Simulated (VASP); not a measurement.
# RbCuBr2: structure and properties in VASP

Wanted: the relaxed cell of RbCuBr2 and its properties. The steps: first try, rough relaxation of the start cell, full relaxation (SCAN + D4), density, ELF and potential (SCAN + D4), band structure (SCAN + D4), total and projected DOS (SCAN + D4) and elastic tensor by finite strains (SCAN + D4). The cell is invented: it takes the structure of a Materials Project entry for RbBr (space group 221 there), with some of its atoms replaced by other elements, volume scaled by an estimate. It may not be a known or stable phase. Left out of this account: 1 further run (phonons: its modes failed a check).

Main program and level: VASP 6.6.1; SCAN with D4; plane waves and PAW (Rb_sv, Br, Cu); invented cell.

**1. The starting structure**

Before any relaxation, the start is as follows. Symmetry: P4/mmm, No. 123, tetragonal system. Conventional cell: a = 3.833 Å, b = 3.833 Å, c = 7.666 Å, α = 90.00°, β = 90.00°, γ = 90.00°. Nearest to Rb lie 8 Br at 3.32 Å. Nearest to Br lie 4 Rb at 3.32 Å and 4 Cu at 3.32 Å. Nearest to Cu lie 8 Br at 3.32 Å. It derives from RbBr. it takes the structure of a Materials Project entry for RbBr (space group 221 there), with some of its atoms replaced by other elements, volume scaled by an estimate. Farther neighbours and most contacts between anions are not listed.

Coordinates:

```xyz
4
Lattice="3.8331 0.0000 0.0000 0.0000 3.8331 0.0000 0.0000 0.0000 7.6661" Properties=species:S:1:pos:R:3 pbc="T T T"
Rb    0.0000    0.0000    3.8331
Br    1.9165    1.9165    5.7496
Br    1.9165    1.9165    1.9165
Cu    0.0000    0.0000    0.0000
```

**2. First try**

This run is made with a changed input; what comes of it follows.

File INCAR:

```
SYSTEM = RbCuBr2
PREC = Accurate
ENCUT = 400
EDIFF = 1E-06
NELM = 61
ISMEAR = -1
SIGMA = 0.05
LREAL = .FALSE.
ALGO = Normal
METAGGA = SCAN
IVDW = 13
LASPH = .TRUE.
NBANDS = 23
LORBIT = 11
LWAVE = .FALSE.
LCHARG = .FALSE.
KPAR = 2
IBRION = 2
NSW = 3
ISIF = 3
EDIFFG = -0.01
```

File POSCAR:

```
RbCuBr2
1.0
    3.8330540000      0.0000000000      0.0000000000
    0.0000000000      3.8330540000      0.0000000000
    0.0000000000      0.0000000000      7.6661080000
Rb Br Cu
1 2 1
Direct
    0.0000000000      0.0000000000      0.5000000000
    0.5000000000      0.5000000000      0.7500000000
    0.5000000000      0.5000000000      0.2500000000
    0.0000000000      0.0000000000      0.0000000000
```

File KPOINTS:

```
Automatic mesh
0
Gamma
6 6 3
0 0 0
```

The projector-augmented-wave data sets are Rb_sv, Br and Cu (PBE family, release 64).

Started as:

```bash
$ mpirun -np 2 vasp_std
```

Output:

```text
[banner, memory and clock lines left out]
running    2 mpi-ranks, on    1 nodes
[...]
|                                                                             |
|               ----> ADVICE to this user running VASP <----                  |
|                                                                             |
|     You enforced a specific xc type in the INCAR file but a different       |
|     [... a line on the potential file left out ...]
|     I HOPE YOU KNOW WHAT YOU ARE DOING!                                     |
|                                                                             |

 LDA part: xc-table for (None), standard interpolation
 POSCAR, INCAR and KPOINTS ok, starting setup
[...]
entering main loop
       N       E                     dE             d eps       ncg     rms          rms(c)
DAV:   1     0.183099555380E+03    0.18310E+03   -0.12711E+04   920   0.119E+03
DAV:   2    -0.546853951176E+02   -0.23778E+03   -0.22328E+03   991   0.292E+02
DAV:   3    -0.846805338664E+02   -0.29995E+02   -0.29429E+02  1462   0.110E+02
DAV:   4    -0.858544109960E+02   -0.11739E+01   -0.11593E+01  1287   0.187E+01
[...]
DAV:  13    -0.771103984681E+02   -0.22185E-04   -0.56242E-05  1190   0.595E-02    0.174E-02
DAV:  14    -0.771103946582E+02    0.38099E-05   -0.24856E-05  1144   0.466E-02    0.198E-03
DAV:  15    -0.771103951963E+02   -0.53811E-06   -0.17194E-06  1017   0.800E-03
   1 F= -.77368233E+02 E0= -.77368232E+02  d E =-.773682E+02
[...]
N       E                     dE             d eps       ncg     rms          rms(c)
DAV:   1    -0.776495059181E+02   -0.53911E+00   -0.17277E+01  1080   0.416E+01    0.475E+00
DAV:   2    -0.773361528763E+02    0.31335E+00   -0.36781E+00  1080   0.275E+01    0.136E+00
DAV:   3    -0.772539784664E+02    0.82174E-01   -0.46535E-01  1268   0.173E+01    0.811E-01
DAV:   4    -0.772439523364E+02    0.10026E-01   -0.70986E-02  1142   0.149E+00    0.385E-01
[...]
DAV:   8    -0.772427942134E+02   -0.17372E-04   -0.55552E-05  1363   0.137E-01    0.851E-03
DAV:   9    -0.772428022785E+02   -0.80651E-05   -0.57453E-06  1162   0.290E-02    0.334E-03
DAV:  10    -0.772428020195E+02    0.25897E-06   -0.75452E-07   779   0.750E-03
   2 F= -.77509706E+02 E0= -.77509706E+02  d E =-.141473E+00
[...]
trial-energy change:   -0.141473  1 .order   -0.141772   -0.156020   -0.127524
 step:   4.0000(harm=  5.4752)  dis= 0.21520  next Energy=   -77.795351 (dE=-0.427E+00)
[...]
N       E                     dE             d eps       ncg     rms          rms(c)
DAV:   1    -0.823389088120E+02   -0.50961E+01   -0.16528E+02  1076   0.120E+02    0.269E+01
 hard stop encountered!  aborting job ...
|                                                                             |
|           W    W    AA    RRRRR   N    N  II  N    N   GGGG   !!!           |
|           W    W   A  A   R    R  NN   N  II  NN   N  G    G  !!!           |
|           W    W  A    A  R    R  N N  N  II  N N  N  G       !!!           |
|           W WW W  AAAAAA  RRRRR   N  N N  II  N  N N  G  GGG   !            |
|           WW  WW  A    A  R   R   N   NN  II  N   NN  G    G                |
|           W    W  A    A  R    R  N    N  II  N    N   GGGG   !!!           |
|                                                                             |
|     The electronic self-consistency was not achieved in the given           |
|     number of steps (NELM). The forces and other quantities evaluated       |
|     might not be reliable so examine the results carefully. If you find     |
|     spurious results, we suggest increasing NELM, if you were close to      |
|     convergence or switching to a different ALGO or adjusting the           |
|     density mixing parameters otherwise.                                    |
|                                                                             |

 soft stop encountered!  aborting job ...
   3 F= -.82634896E+02 E0= -.82565117E+02  d E =-.139557E+00
 deleting file STOPCAR
```

The job ended after 4.5 min (2 MPI ranks of AMD EPYC 7R43, shared host; peak memory 0.39 GiB).

The logs omit lines about the potential files and the build; timing stands in the text.

The run was stopped at its time limit, by a STOPCAR file.

By then 2 ionic steps had been finished.

**3. Rough relaxation of the start cell**

The start is only an estimate, so a cheap relaxation brings it near a minimum before any careful run.

File INCAR:

```
SYSTEM = RbCuBr2
PREC = Normal
ENCUT = 400
EDIFF = 1E-05
NELM = 60
ISMEAR = -1
SIGMA = 0.05
LREAL = .FALSE.
ALGO = Normal
METAGGA = SCAN
IVDW = 13
LASPH = .TRUE.
NBANDS = 23
LORBIT = 11
LWAVE = .FALSE.
LCHARG = .FALSE.
KPAR = 2
IBRION = 2
NSW = 40
ISIF = 3
EDIFFG = -0.04
```

POSCAR is that of step 2.

File KPOINTS:

```
Automatic mesh
0
Gamma
4 4 2
0 0 0
```

Started as:

```bash
$ mpirun -np 2 vasp_std
```

Output:

```text
[banner, memory and clock lines left out]
running    2 mpi-ranks, on    1 nodes
 distrk:  each k-point on    1 cores,    2 groups
 distr:  one band on    1 cores,    1 groups

 POSCAR found type information on POSCAR RbBrCu
 POSCAR found :  3 types and       4 ions
 [... a notice as in an earlier step ...]

 LDA part: xc-table for (None), standard interpolation
 POSCAR, INCAR and KPOINTS ok, starting setup
 FFT: planning ... GRIDC
 FFT: planning ... GRID_SOFT
 FFT: planning ... GRID
 WAVECAR not read
 entering main loop
       N       E                     dE             d eps       ncg     rms          rms(c)
DAV:   1     0.185021766814E+03    0.18502E+03   -0.12709E+04   552   0.118E+03
DAV:   2    -0.549687356818E+02   -0.23999E+03   -0.22696E+03   588   0.295E+02
DAV:   3    -0.844808326378E+02   -0.29512E+02   -0.28757E+02   889   0.108E+02
DAV:   4    -0.858656406388E+02   -0.13848E+01   -0.13767E+01   783   0.199E+01
DAV:   5    -0.859227903856E+02   -0.57150E-01   -0.57115E-01   829   0.357E+00    0.608E+00
DAV:   6    -0.776491438807E+02    0.82736E+01   -0.13748E+01   708   0.419E+01    0.564E+00
DAV:   7    -0.770750507844E+02    0.57409E+00   -0.23123E+00   712   0.331E+01    0.264E+00
DAV:   8    -0.770992159302E+02   -0.24165E-01   -0.80307E-01   738   0.103E+01    0.978E-01
DAV:   9    -0.770938249282E+02    0.53910E-02   -0.11371E-01   818   0.573E+00    0.258E-01
DAV:  10    -0.770942460949E+02   -0.42117E-03   -0.92140E-03   786   0.836E-01    0.153E-01
DAV:  11    -0.770940569205E+02    0.18917E-03   -0.22957E-03   866   0.790E-01    0.582E-02
DAV:  12    -0.770940927221E+02   -0.35802E-04   -0.27022E-04   667   0.106E-01    0.293E-02
DAV:  13    -0.770940926364E+02    0.85714E-07   -0.55392E-05   832   0.113E-01
   1 F= -.77351930E+02 E0= -.77351930E+02  d E =-.773519E+02
 curvature:   0.00 expect dE= 0.000E+00 dE for cont linesearch  0.000E+00
 trial: gam= 0.00000 g(F)=  0.122E+00 g(S)=  0.192E-01 ort = 0.000E+00 (trialstep = 0.100E+01)
 search vector abs. value=  0.141E+00
 bond charge predicted
       N       E                     dE             d eps       ncg     rms          rms(c)
DAV:   1    -0.774086652963E+02   -0.31457E+00   -0.13328E+01   668   0.323E+01    0.342E+00
DAV:   2    -0.772617485103E+02    0.14692E+00   -0.20081E+00   654   0.199E+01    0.934E-01
DAV:   3    -0.772238107782E+02    0.37938E-01   -0.22092E-01   745   0.105E+01    0.617E-01
DAV:   4    -0.772172818655E+02    0.65289E-02   -0.31562E-02   687   0.116E+00    0.261E-01
DAV:   5    -0.772170256269E+02    0.25624E-03   -0.29654E-03   909   0.940E-01    0.103E-01
DAV:   6    -0.772170030149E+02    0.22612E-04   -0.56464E-04   864   0.230E-01    0.407E-02
DAV:   7    -0.772170272581E+02   -0.24243E-04   -0.34709E-05   673   0.409E-02    0.189E-02
DAV:   8    -0.772170459861E+02   -0.18728E-04   -0.10740E-05   493   0.406E-02    0.418E-03
DAV:   9    -0.772170495339E+02   -0.35478E-05   -0.23246E-06   451   0.275E-02
   2 F= -.77481429E+02 E0= -.77481429E+02  d E =-.129499E+00
[... from here on, the cycles between the ionic steps are left out ...]
   3 F= -.77704149E+02 E0= -.77704149E+02  d E =-.352219E+00
   4 F= -.77704854E+02 E0= -.77704854E+02  d E =-.352924E+00
   5 F= -.77755455E+02 E0= -.77755455E+02  d E =-.506007E-01
   6 F= -.77757158E+02 E0= -.77757157E+02  d E =-.523031E-01
   7 F= -.77755477E+02 E0= -.77755477E+02  d E =0.168054E-02
   8 F= -.77760732E+02 E0= -.77760732E+02  d E =-.357486E-02
   9 F= -.77760742E+02 E0= -.77760742E+02  d E =-.358416E-02
 curvature:  -0.39 expect dE=-0.271E-03 dE for cont linesearch -0.158E-04
 ZBRENT: accuracy reached
 trial: gam= 0.14567 g(F)=  0.372E-03 g(S)=  0.319E-03 ort =-0.605E-03 (trialstep = 0.157E+01)
 search vector abs. value=  0.708E-03
 bond charge predicted
       N       E                     dE             d eps       ncg     rms          rms(c)
DAV:   1    -0.774805375184E+02   -0.81175E-04   -0.13162E-01   566   0.206E+00    0.179E-01
DAV:   2    -0.774808890151E+02   -0.35150E-03   -0.62623E-03   667   0.628E-01    0.958E-02
DAV:   3    -0.774807951434E+02    0.93872E-04   -0.20558E-04   839   0.184E-01    0.563E-02
DAV:   4    -0.774807556096E+02    0.39534E-04   -0.12970E-04   785   0.133E-01    0.131E-02
DAV:   5    -0.774807601710E+02   -0.45615E-05   -0.16467E-05   350   0.631E-02
  10 F= -.77761236E+02 E0= -.77761236E+02  d E =-.494386E-03
 trial-energy change:   -0.000494  1 .order   -0.000490   -0.000947   -0.000033
 step:   1.6263(harm=  1.6263)  dis= 0.00611  next Energy=   -77.761232 (dE=-0.491E-03)
 reached required accuracy - stopping structural energy minimisation
```

Elapsed: 5.2 min, on 2 MPI ranks; peak memory 0.25 GiB.

OUTCAR, selected parts (step 3):

```text
ion  position               nearest neighbor table
   1  0.000  0.000  0.500-   2 3.32   3 3.32   2 3.32   3 3.32   2 3.32   3 3.32   2 3.32   3 3.32
                             4 3.83   4 3.83
   2  0.500  0.500  0.750-   1 3.32   1 3.32   1 3.32   1 3.32
   3  0.500  0.500  0.250-   1 3.32   1 3.32   1 3.32   1 3.32
   4  0.000  0.000  0.000-   1 3.83   1 3.83

  LATTYP: Found a simple tetragonal cell.
 ALAT       =     3.8330540000
 C/A-ratio  =     2.0000000000

 Subroutine GETGRP returns: Found 16 space group operations
 (whereof 16 operations were pure point group operations)

The static configuration has the point symmetry D_4h.

 Found     12 irreducible k-points:

   k-points           NKPTS =     12   k-points in BZ     NKDIM =     12   number of bands    NBANDS=     23

   dimension x,y,z NGX =    20 NGY =   20 NGZ =   40
   dimension x,y,z NGXF=    40 NGYF=   40 NGZF=   80

   ENCUT  =  400.0 eV  29.40 Ry    5.42 a.u.   6.25  6.25 12.50*2*pi/ulx,y,z

   NELECT =      34.0000    total number of electrons

 k-points in reciprocal lattice and weights: Automatic mesh
   0.00000000  0.00000000  0.00000000       0.031
   0.25000000  0.00000000  0.00000000       0.125
   0.50000000  0.00000000  0.00000000       0.062
   0.25000000  0.25000000  0.00000000       0.125
   0.50000000  0.25000000  0.00000000       0.125
   0.50000000  0.50000000  0.00000000       0.031
   0.00000000  0.00000000  0.50000000       0.031
   0.25000000  0.00000000  0.50000000       0.125
   0.50000000  0.00000000  0.50000000       0.062
   0.25000000  0.25000000  0.50000000       0.125
   0.50000000  0.25000000  0.50000000       0.125
   0.50000000  0.50000000  0.50000000       0.031

 average (electrostatic) potential at core
       1 -41.4614       2 -67.8161       3 -67.8161       4 -72.4856

 E-fermi :   2.7662

 k-point     1 :       0.0000    0.0000    0.0000
  band No.  band energies     occupation
    ...
     13       1.2075      2.00000
     14       1.4136      2.00000
     15       1.5777      2.00000
     16       1.9347      2.00000
     17       1.9347      2.00000
     18       3.4305      0.00000
     19       6.3173      0.00000
     20       6.8719      0.00000
     21       7.3421      0.00000
     22      10.0189      0.00000
    ...

 k-point     2 :       0.2500    0.0000    0.0000
  band No.  band energies     occupation
    ...
     13       1.3264      2.00000
     14       1.5314      2.00000
     15       1.7477      2.00000
     16       1.7756      2.00000
     17       1.7858      2.00000
     18       4.7165      0.00000
     19       6.4776      0.00000
     20       8.2896      0.00000
     21       8.3611      0.00000
     22       8.4248      0.00000
    ...

 k-point     3 :       0.5000    0.0000    0.0000
  band No.  band energies     occupation
    ...
     13       1.3024      2.00000
     14       1.4849      2.00000
     15       1.6600      2.00000
     16       1.7127      2.00000
     17       1.9757      2.00000
     18       4.5330      0.00000
     19       7.6042      0.00000
     20       7.9064      0.00000
     21       8.9697      0.00000
     22       9.8514      0.00000
    ...

  DFT-D4 for vdW energy calculation

  Edisp (eV):   -0.28048

  Total      -0.00915    -0.00915    -0.10624     0.00000    -0.00000     0.00000
  in kB      -0.14253    -0.14253    -1.65514     0.00000    -0.00000     0.00000
  external pressure =       -0.65 kB  Pullay stress =        0.00 kB

  energy-cutoff  :      400.00
  volume of cell :      102.84
      direct lattice vectors                 reciprocal lattice vectors
     3.641170263  0.000000000 -0.000000000     0.274636979  0.000000000  0.000000000
     0.000000000  3.641170263 -0.000000000     0.000000000  0.274636979  0.000000000
    -0.000000000 -0.000000000  7.756613536     0.000000000  0.000000000  0.128922241

 POSITION                                       TOTAL-FORCE (eV/Angst)
 -----------------------------------------------------------------------------------
     -0.00000     -0.00000      3.87831        -0.000000     -0.000000     -0.000000
      1.82059      1.82059      6.10334         0.000000      0.000000     -0.013809
      1.82059      1.82059      1.65328        -0.000000     -0.000000      0.013809
     -0.00000     -0.00000      7.75661        -0.000000     -0.000000     -0.000000
 -----------------------------------------------------------------------------------
    total drift:                               -0.000000      0.000000     -0.000000

  FREE ENERGIE OF THE ION-ELECTRON SYSTEM (eV)
  ---------------------------------------------------
  free  energy   TOTEN  =       -77.7612360729 eV

  energy  without entropy=      -77.7612359025  energy(sigma->0) =      -77.76123599

 reached required accuracy - stopping structural energy minimisation

 total charge
# of ion       s       p       d       tot
------------------------------------------
    1        1.947   5.418   0.034   7.400
    2        1.618   3.297   0.011   4.926
    3        1.618   3.297   0.011   4.926
    4        0.142   0.082   9.473   9.697
--------------------------------------------------
tot          5.324  12.095   9.530  26.949

[... 3 further parts left out ...]
```

The gap is read on the k-mesh alone, so it is an upper bound where the band edges lie off the mesh. This relaxation is a rough one on cheap settings, only to bring the start near its minimum. The PAW data sets were made with PBE, which is usual practice but a small mismatch for other functionals. After so large a change of volume the plane waves of the start cell no longer fit, so the final stress carries a basis-set error. The run keeps the 16 symmetry operations of its start, so it cannot find a distortion of lower symmetry.

Step by step:

```
step  energy less that of the first step (eV)  largest force (eV/Å)  pressure (GPa)  volume (Å³)
   1                                   0.0000                1.1239           -1.04       112.63
   2                                  -0.1295                0.9624           -0.79       109.69
   3                                  -0.3522                0.2084            0.58       101.17
   4                                  -0.3529                0.0382            0.80       100.08
   5                                  -0.4035                0.0675            0.76       101.23
   6                                  -0.4052                0.0992            0.74       101.47
   7                                  -0.4035                0.0265           -1.01       104.52
   8                                  -0.4088                0.0654           -0.04       102.84
   9                                  -0.4088                0.0621           -0.12       102.89
  10                                  -0.4093                0.0138           -0.06       102.84
```

```
conventional cell, symmetrised  before  after  change
                         a (Å)   3.833  3.641  -5.0 %
                         b (Å)   3.833  3.641  -5.0 %
                         c (Å)   7.666  7.757  +1.2 %
              volume (Å³/atom)   28.16  25.71  -8.7 %
```

The atoms that moved most (Å, as changes of fractional coordinates times the final cell):

```
atom     dx     dy      dz  length
 Br2  0.000  0.000   0.286   0.286
 Br3  0.000  0.000  -0.286   0.286
```

The relaxed structure:

```
Rb Br Cu
1.0
     3.64117    0.00000    0.00000
     0.00000    3.64117    0.00000
     0.00000    0.00000    7.75661
Rb Br Cu
1 2 1
Direct
  0.00000 0.00000 0.50000
  0.50000 0.50000 0.78686
  0.50000 0.50000 0.21314
  0.00000 0.00000 0.00000
```

A gap read on the k-mesh alone can miss the band edges.

Numbers from this step:

```yaml
electrons: 34
bands: 23
irreducible_k_points: 12
symmetry_operations: 16
free_energy_toten: -77.7612 eV
fermi_energy: 2.766 eV
pressure: -0.06467 GPa
metallic: no
valence_top_at_k: 0.5, 0, 0.5
conduction_bottom_at_k: 0, 0, 0
least_direct_gap_at_k: 0, 0, 0
scf_cycles_over_all_ionic_steps: 78
gap_on_the_k_mesh: 1.423 eV
least_direct_gap_on_the_k_mesh: 1.496 eV
```

It ends with a largest force of 0.014 eV/Å and a pressure of -0.06 GPa.

(Part 1 of 4 ends here.)

[Lines on the potential files, build, host, timing and source positions are cut from VASP's logs without a mark.]

[Logs are printed without paths, hosts, clocks, repeated set-up lines and the standing remarks that a program may print on its own settings, such as how far it seeks lower states.]

[Hosts, paths, dates, database ids (printed as entryN), source tags and the programs' standing remarks are cut or masked in the printed files.]

[A measured line is paired with the nearest computed mode of its activity, which favours agreement.]

[In band tables of VASP the shares of atoms and orbitals are scaled to a sum of 1 inside the atoms' spheres.]
